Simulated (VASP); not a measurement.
# Titanium: energy above the fitted minimum against volume, fitted and tested on a withheld row

System: Titanium, 2 Ti in the cell, space group P6_3/mmc. From the study “A VASP study of Titanium (LDA): structure first, properties next”.

Method: Birch-Murnaghan fit, LDA; plane waves and PAW (VASP 6.6.1). The k-sampling is coarse for a metal, so the Fermi level, pressures and the shape of the cell carry errors. All values are for a static lattice at zero temperature.

Computed values, one withheld:

```
volume (Å³/atom)  energy above the fitted minimum (eV/atom)
          15.016                                    0.03285
          15.336                                          ?
          15.655                                    0.00518
          15.975                                    0.00033
          16.294                                    0.00097
          16.614                                    0.00653
          16.933                                    0.01650
```

What energy above the fitted minimum should the row at volume = 15.336 Å³/atom hold? Fit a suitable law to the other rows.

**Law.** Energy against volume follows the Birch–Murnaghan form, which is a polynomial in the Eulerian strain: third order, a cubic in t = (V/15.975)^(−2/3) − 1. In symbols, E = c0 + c1 t + c2 t² + c3 t³, with energy above the fitted minimum in eV/atom.

**Fit.** Least squares on 6 rows gives c0 = 3.7129e-4, c1 = 0.150148, c2 = 14.9109 and c3 = -4.24814.

```
volume (Å³/atom)          t  computed       fit  computed − fit
          15.016   0.042136   0.03285  0.032854       -0.000004
          15.655   0.013581   0.00518  0.005150        0.000030
          15.975          0   0.00033  0.000371       -0.000041
          16.294  -0.013095   0.00097  0.000971       -0.000001
          16.614  -0.025808   0.00653  0.006501        0.000029
          16.933  -0.038082   0.01650  0.016513       -0.000013
```

The slope vanishes at t = -0.005024, so the minimum lies at V = 15.975 × (1 + t)^(−3/2) = 16.1 Å³/atom. There B = V d²E/dV² = (4/9)(1 + t)² (d²E/dt²) / V = 131 GPa.

**Prediction.** At volume = 15.336 Å³/atom, t = 0.027588, so the law predicts 0.015773 eV/atom. The computed value is 0.01591 eV/atom, 0.000137 above the prediction. The row lies between fitted rows, so this is an interpolation. The miss is 5.6 times the rms residual of the fit, 0.000025.

Wall times in the study that this comes from, which may hold more runs than are used here (VASP, LDA, Ti, 2 atoms, cutoff 400 eV), all on 2 MPI ranks of AMD EPYC 7R43 (Zen 3), shared host:

| run | k-mesh | runs | wall time |
| --- | --- | --- | --- |
| cell relaxation | 8×8×4 | 2 | 17 to 37 s each |
| SCF | 8×8×4 | 15 | 6.4 to 13 s each |
| SCF and bands | 8×8×4 | 1 | 55 s |
| SCF and DOS | 11×11×6 | 1 | 32 s |

[Lines on the potential files, build, host, timing and source positions are cut from VASP's logs without a mark.]

[Logs are printed without paths, hosts, clocks, repeated set-up lines and the standing remarks that a program may print on its own settings, such as how far it seeks lower states.]

[Hosts, paths, dates, database ids (printed as entryN), source tags and the programs' standing remarks are cut or masked in the printed files.]

[A measured line is paired with the nearest computed mode of its activity, which favours agreement.]

[In band tables of VASP the shares of atoms and orbitals are scaled to a sum of 1 inside the atoms' spheres.]
